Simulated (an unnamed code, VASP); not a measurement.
# HfS2 in two plane-wave programs

Aim: how closely do two programs agree when they are given the same cell, functional and k mesh? The cell is taken from a series of runs on this material, whose earlier steps may have relaxed, scaled, displaced or heated it; both programs get it as it stands.

Program: the unnamed code. Level of theory: plane waves, with VASP 6.6.1 beside it; PBE with D3(BJ). Results are calculated unless marked as measured.

### 1. Set-up

Symmetry: P-3m1, No. 164, trigonal system. Conventional cell: a = 3.570 Å, b = 3.570 Å, c = 5.789 Å, α = 90.00°, β = 90.00°, γ = 120.00°. S has 3 Hf at 2.53 Å nearest. Hf has 6 S at 2.53 Å nearest. Farther neighbours and most contacts between anions are not listed.

### 2. VASP: zone-centre phonons, PBE with D3(BJ)

Second derivatives magnify differences that forces hide, and they need a tight electronic threshold.

Lines of VASP's logs that name or quote its potential files are left out.

Input file INCAR:

```
SYSTEM = HfS2
PREC = Accurate
ENCUT = 500
EDIFF = 1E-08
NELM = 120
ISMEAR = 0
SIGMA = 0.01
LREAL = .FALSE.
ALGO = Normal
GGA = PE
IVDW = 12
NBANDS = 17
LASPH = .TRUE.
LORBIT = 11
LWAVE = .FALSE.
LCHARG = .FALSE.
ISIF = 2
IBRION = 6
NFREE = 2
POTIM = 0.015
NSW = 1
GGA_COMPAT = .FALSE.
EFERMI = MIDGAP
KPAR = 2
```

Input file POSCAR:

```
HfS2
1.0
    3.5696200750      0.0000000000      0.0000000000
   -1.7848100375      3.0913816668      0.0000000000
    0.0000000000      0.0000000000      5.7886234231
S Hf
2 1
Direct
    0.6666666667      0.3333333333      0.7455848242
    0.3333333333      0.6666666667      0.2544151758
    0.0000000000      0.0000000000      0.0000000000
```

Input file KPOINTS:

```
Automatic mesh
0
Gamma
12 12 8
0 0 0
```

Potentials, in the order of the species: S and Hf_pv (PBE family, release 64).

The run is started by

```bash
mpirun -np 2 vasp_std
```

Numbers of over 12 decimals in the logs are rounded to 6 here.

What it wrote:

```text
[banner, memory and clock lines left out]
running    2 mpi-ranks, on    1 nodes
 distrk:  each k-point on    1 cores,    2 groups
 distr:  one band on    1 cores,    1 groups

 POSCAR found type information on POSCAR S Hf
 POSCAR found :  2 types and       3 ions
 LDA part: xc-table for (Slater+PW92), standard interpolation
 POSCAR, INCAR and KPOINTS ok, starting setup
 FFT: planning ... GRIDC
 FFT: planning ... GRID_SOFT
 FFT: planning ... GRID
 WAVECAR not read
 entering main loop
       N       E                     dE             d eps       ncg     rms          rms(c)
DAV:   1     0.905621734360E+02    0.90562E+02   -0.10823E+04  4454   0.112E+03
DAV:   2    -0.194180566919E+02   -0.10998E+03   -0.10733E+03  5863   0.242E+02
DAV:   3    -0.244907844248E+02   -0.50727E+01   -0.50571E+01  6059   0.455E+01
DAV:   4    -0.245490378321E+02   -0.58253E-01   -0.58221E-01  6119   0.565E+00
DAV:   5    -0.245501847454E+02   -0.11469E-02   -0.11467E-02  6372   0.739E-01    0.512E+01
DAV:   6    -0.229408915275E+02    0.16093E+01   -0.45423E+00  5144   0.104E+01    0.378E+01
DAV:   7    -0.228994653525E+02    0.41426E-01   -0.16523E+00  6081   0.751E+00    0.318E+00
DAV:   8    -0.228457592868E+02    0.53706E-01   -0.23367E-01  5437   0.288E+00    0.188E+00
DAV:   9    -0.228416903953E+02    0.40689E-02   -0.31472E-02  5901   0.103E+00    0.630E-01
DAV:  10    -0.228418573757E+02   -0.16698E-03   -0.30425E-03  5539   0.305E-01    0.336E-01
DAV:  11    -0.228419309913E+02   -0.73616E-04   -0.24661E-04  5860   0.101E-01    0.276E-01
DAV:  12    -0.228419090821E+02    0.21909E-04   -0.75287E-05  5408   0.473E-02    0.364E-02
DAV:  13    -0.228419107128E+02   -0.16307E-05   -0.70393E-06  6121   0.160E-02    0.364E-03
DAV:  14    -0.228419109503E+02   -0.23746E-06   -0.49454E-07  5633   0.425E-03    0.368E-03
DAV:  15    -0.228419109815E+02   -0.31255E-07   -0.59807E-08  6082   0.145E-03    0.178E-03
DAV:  16    -0.228419110157E+02   -0.34179E-07   -0.24198E-08  5058   0.872E-04    0.905E-04
DAV:  17    -0.228419110002E+02    0.15502E-07   -0.75051E-10  3070   0.163E-04    0.885E-04
DAV:  18    -0.228419109951E+02    0.50482E-08   -0.56305E-10  2691   0.126E-04
   1 F= -.23882629E+02 E0= -.23882629E+02  d E =0.000000E+00
[... from here on, the cycles between the ionic steps are left out ...]
   2 F= -.23882081E+02 E0= -.23882081E+02  d E =0.000000E+00
   3 F= -.23882081E+02 E0= -.23882081E+02  d E =0.000000E+00
   4 F= -.23882429E+02 E0= -.23882429E+02  d E =0.000000E+00
   5 F= -.23880377E+02 E0= -.23880377E+02  d E =0.000000E+00
   6 F= -.23882183E+02 E0= -.23882183E+02  d E =0.000000E+00
   7 F= -.23882183E+02 E0= -.23882183E+02  d E =0.000000E+00
   8 F= -.23880728E+02 E0= -.23880728E+02  d E =0.000000E+00
 Finite differences progress:
  Degree of freedom:   4/  4
  Displacement:        1/  2
  Total:               7/  8
 bond charge predicted
       N       E                     dE             d eps       ncg     rms          rms(c)
DAV:   1    -0.228272680287E+02    0.12741E-01   -0.26137E+00  4466   0.125E+01    0.999E-01
DAV:   2    -0.228400954576E+02   -0.12827E-01   -0.15041E-01  5390   0.268E+00    0.440E-01
DAV:   3    -0.228401121476E+02   -0.16690E-04   -0.22116E-03  5922   0.391E-01    0.246E-01
DAV:   4    -0.228400173683E+02    0.94779E-04   -0.32841E-04  6296   0.106E-01    0.134E-01
DAV:   5    -0.228400067024E+02    0.10666E-04   -0.99754E-05  5595   0.711E-02    0.683E-02
DAV:   6    -0.228400081706E+02   -0.14682E-05   -0.87999E-06  6066   0.208E-02    0.382E-02
DAV:   7    -0.228400091309E+02   -0.96040E-06   -0.93274E-06  4856   0.157E-02    0.179E-02
DAV:   8    -0.228400087202E+02    0.41077E-06   -0.14702E-06  4903   0.685E-03    0.760E-03
DAV:   9    -0.228400087361E+02   -0.15897E-07   -0.30424E-07  5732   0.293E-03    0.272E-03
DAV:  10    -0.228400087434E+02   -0.72830E-08   -0.95728E-09  3464   0.670E-04
   9 F= -.23880728E+02 E0= -.23880728E+02  d E =0.000000E+00
 Finite differences progress:
  Degree of freedom:   4/  4
  Displacement:        2/  2
  Total:               8/  8
```

Parts of OUTCAR (step 2):

```text
ion  position               nearest neighbor table
   1  0.667  0.333  0.746-   3 2.53   3 2.53   3 2.53
   2  0.333  0.667  0.254-   3 2.53   3 2.53   3 2.53
   3  0.000  0.000  0.000-   1 2.53   2 2.53   2 2.53   1 2.53   1 2.53   2 2.53

  LATTYP: Found a hexagonal cell.
 ALAT       =     3.5696200750
 C/A-ratio  =     1.6216357207

 Subroutine GETGRP returns: Found 12 space group operations
 (whereof 12 operations were pure point group operations)

The static configuration has the point symmetry D_3d.

 Found    131 irreducible k-points:

   k-points           NKPTS =    131   k-points in BZ     NKDIM =    131   number of bands    NBANDS=     17

   dimension x,y,z NGX =    28 NGY =   28 NGZ =   42
   dimension x,y,z NGXF=    56 NGYF=   56 NGZF=   84

   ENCUT  =  500.0 eV  36.75 Ry    6.06 a.u.   6.51  6.51 10.55*2*pi/ulx,y,z

   NELECT =      22.0000    total number of electrons

 k-points in reciprocal lattice and weights: Automatic mesh
   0.00000000  0.00000000  0.00000000       0.001
   0.08333333  0.00000000  0.00000000       0.005
   0.16666667  0.00000000  0.00000000       0.005
   0.25000000 -0.00000000  0.00000000       0.005
   0.33333333 -0.00000000  0.00000000       0.005
   0.41666667  0.00000000  0.00000000       0.005
   0.50000000 -0.00000000  0.00000000       0.003
   0.08333333  0.08333333  0.00000000       0.005
   0.16666667  0.08333333  0.00000000       0.010
[...]
0.33333333  0.25000000  0.50000000       0.010
   0.33333333  0.33333333  0.50000000       0.002

 Edisp (eV)   -1.04072

 average (electrostatic) potential at core
       1 -86.8391       2 -86.7684       3 -38.6865

 E-fermi :   4.2329

 k-point     1 :       0.0000    0.0000    0.0000
  band No.  band energies     occupation
    ...
      7       1.0467      2.00000
      8       1.0467      2.00000
      9       3.7467      2.00000
     10       3.7467      2.00000
     11       3.8229      2.00000
     12       5.7757      0.00000
     13       5.7757      0.00000
     14       6.2086      0.00000
     15       9.0486      0.00000
     16       9.0486      0.00000
    ...

 k-point     2 :       0.0833    0.0000    0.0000
  band No.  band energies     occupation
    ...
      7       0.9338      2.00000
      8       1.0894      2.00000
      9       3.1875      2.00000
     10       3.5268      2.00000
     11       3.8176      2.00000
     12       5.7825      0.00000
     13       6.0296      0.00000
     14       6.3426      0.00000
     15       8.7927      0.00000
     16       9.0511      0.00000
    ...

 k-point     3 :       0.1667    0.0000    0.0000
  band No.  band energies     occupation
    ...
      7       0.7015      2.00000
      8       1.1955      2.00000
      9       2.0813      2.00000
     10       3.1050      2.00000
     11       3.6485      2.00000
     12       5.5754      0.00000
     13       6.5326      0.00000
     14       6.7055      0.00000
     15       8.8705      0.00000
     16       9.1437      0.00000
    ...

 Edisp (eV)   -1.04072

  Total       0.44787     0.44787    -0.21941     0.00000     0.00000    -0.00000
  in kB      11.23347    11.23347    -5.50327     0.00000     0.00000    -0.00000
  external pressure =        5.65 kB  Pullay stress =        0.00 kB

  energy-cutoff  :      500.00
  volume of cell :       63.88
      direct lattice vectors                 reciprocal lattice vectors
     3.569620075  0.000000000  0.000000000     0.280141858  0.161739977  0.000000000
    -1.784810038  3.091381667  0.000000000     0.000000000  0.323479954  0.000000000
     0.000000000  0.000000000  5.788623423     0.000000000  0.000000000  0.172752644

 POSITION                                       TOTAL-FORCE (eV/Angst)
 -----------------------------------------------------------------------------------
      1.78481      1.03046      4.31591        -0.000000      0.000000     -0.059319
     -0.00000      2.06092      1.47271         0.000000     -0.000000     -0.194137
      0.00000      0.00000     -0.01500         0.000000     -0.000000      0.253456
 -----------------------------------------------------------------------------------
    total drift:                                0.000001      0.000000      0.000135

  FREE ENERGIE OF THE ION-ELECTRON SYSTEM (eV)
  ---------------------------------------------------
  free  energy   TOTEN  =       -23.8807282344 eV

  energy  without entropy=      -23.8807282344  energy(sigma->0) =      -23.88072823

 Eigenvectors and eigenvalues of the dynamical matrix
 ----------------------------------------------------

   1 f  =   10.086659 THz    63.376348 2PiTHz  336.454731 cm-1    41.715051 meV
             X         Y         Z           dx          dy          dz
      1.784810  1.030461  4.315910    -0.000000   -0.000000    0.707107
     -0.000000  2.060921  1.472714     0.000000    0.000000   -0.707107
      0.000000  0.000000  0.000000    -0.000000    0.000000    0.000000

   2 f  =    9.353621 THz    58.770533 2PiTHz  312.003208 cm-1    38.683450 meV
             X         Y         Z           dx          dy          dz
      1.784810  1.030461  4.315910     0.000000   -0.000000    0.606461
     -0.000000  2.060921  1.472714     0.000000   -0.000000    0.606461
      0.000000  0.000000  0.000000    -0.000000    0.000000   -0.514209

   3 f  =    7.696251 THz    48.356972 2PiTHz  256.719302 cm-1    31.829123 meV
             X         Y         Z           dx          dy          dz
      1.784810  1.030461  4.315910    -0.707107   -0.000000   -0.000000
     -0.000000  2.060921  1.472714     0.707107    0.000000    0.000000
      0.000000  0.000000  0.000000    -0.000000    0.000000    0.000000

   4 f  =    7.696251 THz    48.356972 2PiTHz  256.719302 cm-1    31.829123 meV
             X         Y         Z           dx          dy          dz
      1.784810  1.030461  4.315910    -0.000000    0.707107    0.000000
     -0.000000  2.060921  1.472714     0.000000   -0.707107   -0.000000
      0.000000  0.000000  0.000000    -0.000000   -0.000000    0.000000

   5 f  =    4.523211 THz    28.420172 2PiTHz  150.878074 cm-1    18.706489 meV
             X         Y         Z           dx          dy          dz
      1.784810  1.030461  4.315910    -0.606116    0.000000   -0.000000
     -0.000000  2.060921  1.472714    -0.606116    0.000000    0.000000
      0.000000  0.000000  0.000000     0.515022    0.000000    0.000000

   6 f  =    4.523211 THz    28.420172 2PiTHz  150.878074 cm-1    18.706489 meV
             X         Y         Z           dx          dy          dz
      1.784810  1.030461  4.315910    -0.000000   -0.606116    0.000000
     -0.000000  2.060921  1.472714    -0.000000   -0.606116    0.000000
      0.000000  0.000000  0.000000    -0.000000    0.515022    0.000000

   7 f/i=    0.000867 THz     0.005445 2PiTHz    0.028907 cm-1     0.003584 meV
             X         Y         Z           dx          dy          dz
      1.784810  1.030461  4.315910    -0.000000    0.000000   -0.363600
     -0.000000  2.060921  1.472714    -0.000000    0.000000   -0.363600
      0.000000  0.000000  0.000000     0.000000    0.000000   -0.857665

   8 f/i=    0.004708 THz     0.029583 2PiTHz    0.157051 cm-1     0.019472 meV
             X         Y         Z           dx          dy          dz
      1.784810  1.030461  4.315910    -0.042938   -0.361635   -0.000000
     -0.000000  2.060921  1.472714    -0.042938   -0.361635   -0.000000
      0.000000  0.000000  0.000000    -0.101066   -0.851198    0.000000

   9 f/i=    0.004708 THz     0.029583 2PiTHz    0.157051 cm-1     0.019472 meV
             X         Y         Z           dx          dy          dz
      1.784810  1.030461  4.315910     0.361635   -0.042938   -0.000000
     -0.000000  2.060921  1.472714     0.361635   -0.042938    0.000000
      0.000000  0.000000  0.000000     0.851198   -0.101066    0.000000

 ELASTIC MODULI CONTR FROM IONIC RELAXATION (kBar)
 Direction    XX          YY          ZZ          XY          YZ          ZX
 --------------------------------------------------------------------------------
 XX        -472.0972   -297.0906   -646.9423     -0.0000    258.3572      0.0000
 YY        -297.0906   -472.0972   -646.9423     -0.0000   -258.3572      0.0000
 ZZ        -646.9423   -646.9423  -1088.2500     -0.0000      0.0000      0.0000
 XY          -0.0000     -0.0000     -0.0000    -87.5033      0.0000    258.3569
 YZ         258.3572   -258.3572      0.0000      0.0000   -762.8105     -0.0000
 ZX           0.0000      0.0000      0.0000    258.3569     -0.0000   -762.8089
 --------------------------------------------------------------------------------

 total charge
# of ion       s       p       d       tot
------------------------------------------
    1        1.345   2.430   0.000   3.774
    2        1.345   2.430   0.000   3.774
    3        0.314   6.545   1.469   8.328
--------------------------------------------------
tot          3.003  11.405   1.469  15.877

[... 3 further parts left out ...]
```

CONTCAR:

```
HfS2
   1.00000000000000
     3.5696200750000000    0.0000000000000000    0.0000000000000000
    -1.7848100375000000    3.0913816667999998    0.0000000000000000
     0.0000000000000000    0.0000000000000000    5.7886234230999998
  S               Hf
     2     1
Direct
     0.6666666667000030    0.3333333332999970    0.7455848242000016
     0.3333333332999970    0.6666666667000030    0.2544151757999984
     0.0000000000000000    0.0000000000000000   -0.0025912896562145
```

Levels, forces or a CONTCAR printed for this step are those of its last displaced cell, not of the structure at rest.

(Continued in part 2 of 2.)

[Lines on the potential files, build, host, timing and source positions are cut from VASP's logs without a mark.]

[Logs are printed without paths, hosts, clocks, repeated set-up lines and the standing remarks that a program may print on its own settings, such as how far it seeks lower states.]

[Hosts, paths, dates, database ids (printed as entryN), source tags and the programs' standing remarks are cut or masked in the printed files.]

[VASP runs that did not converge can be left out without a line of their own.]
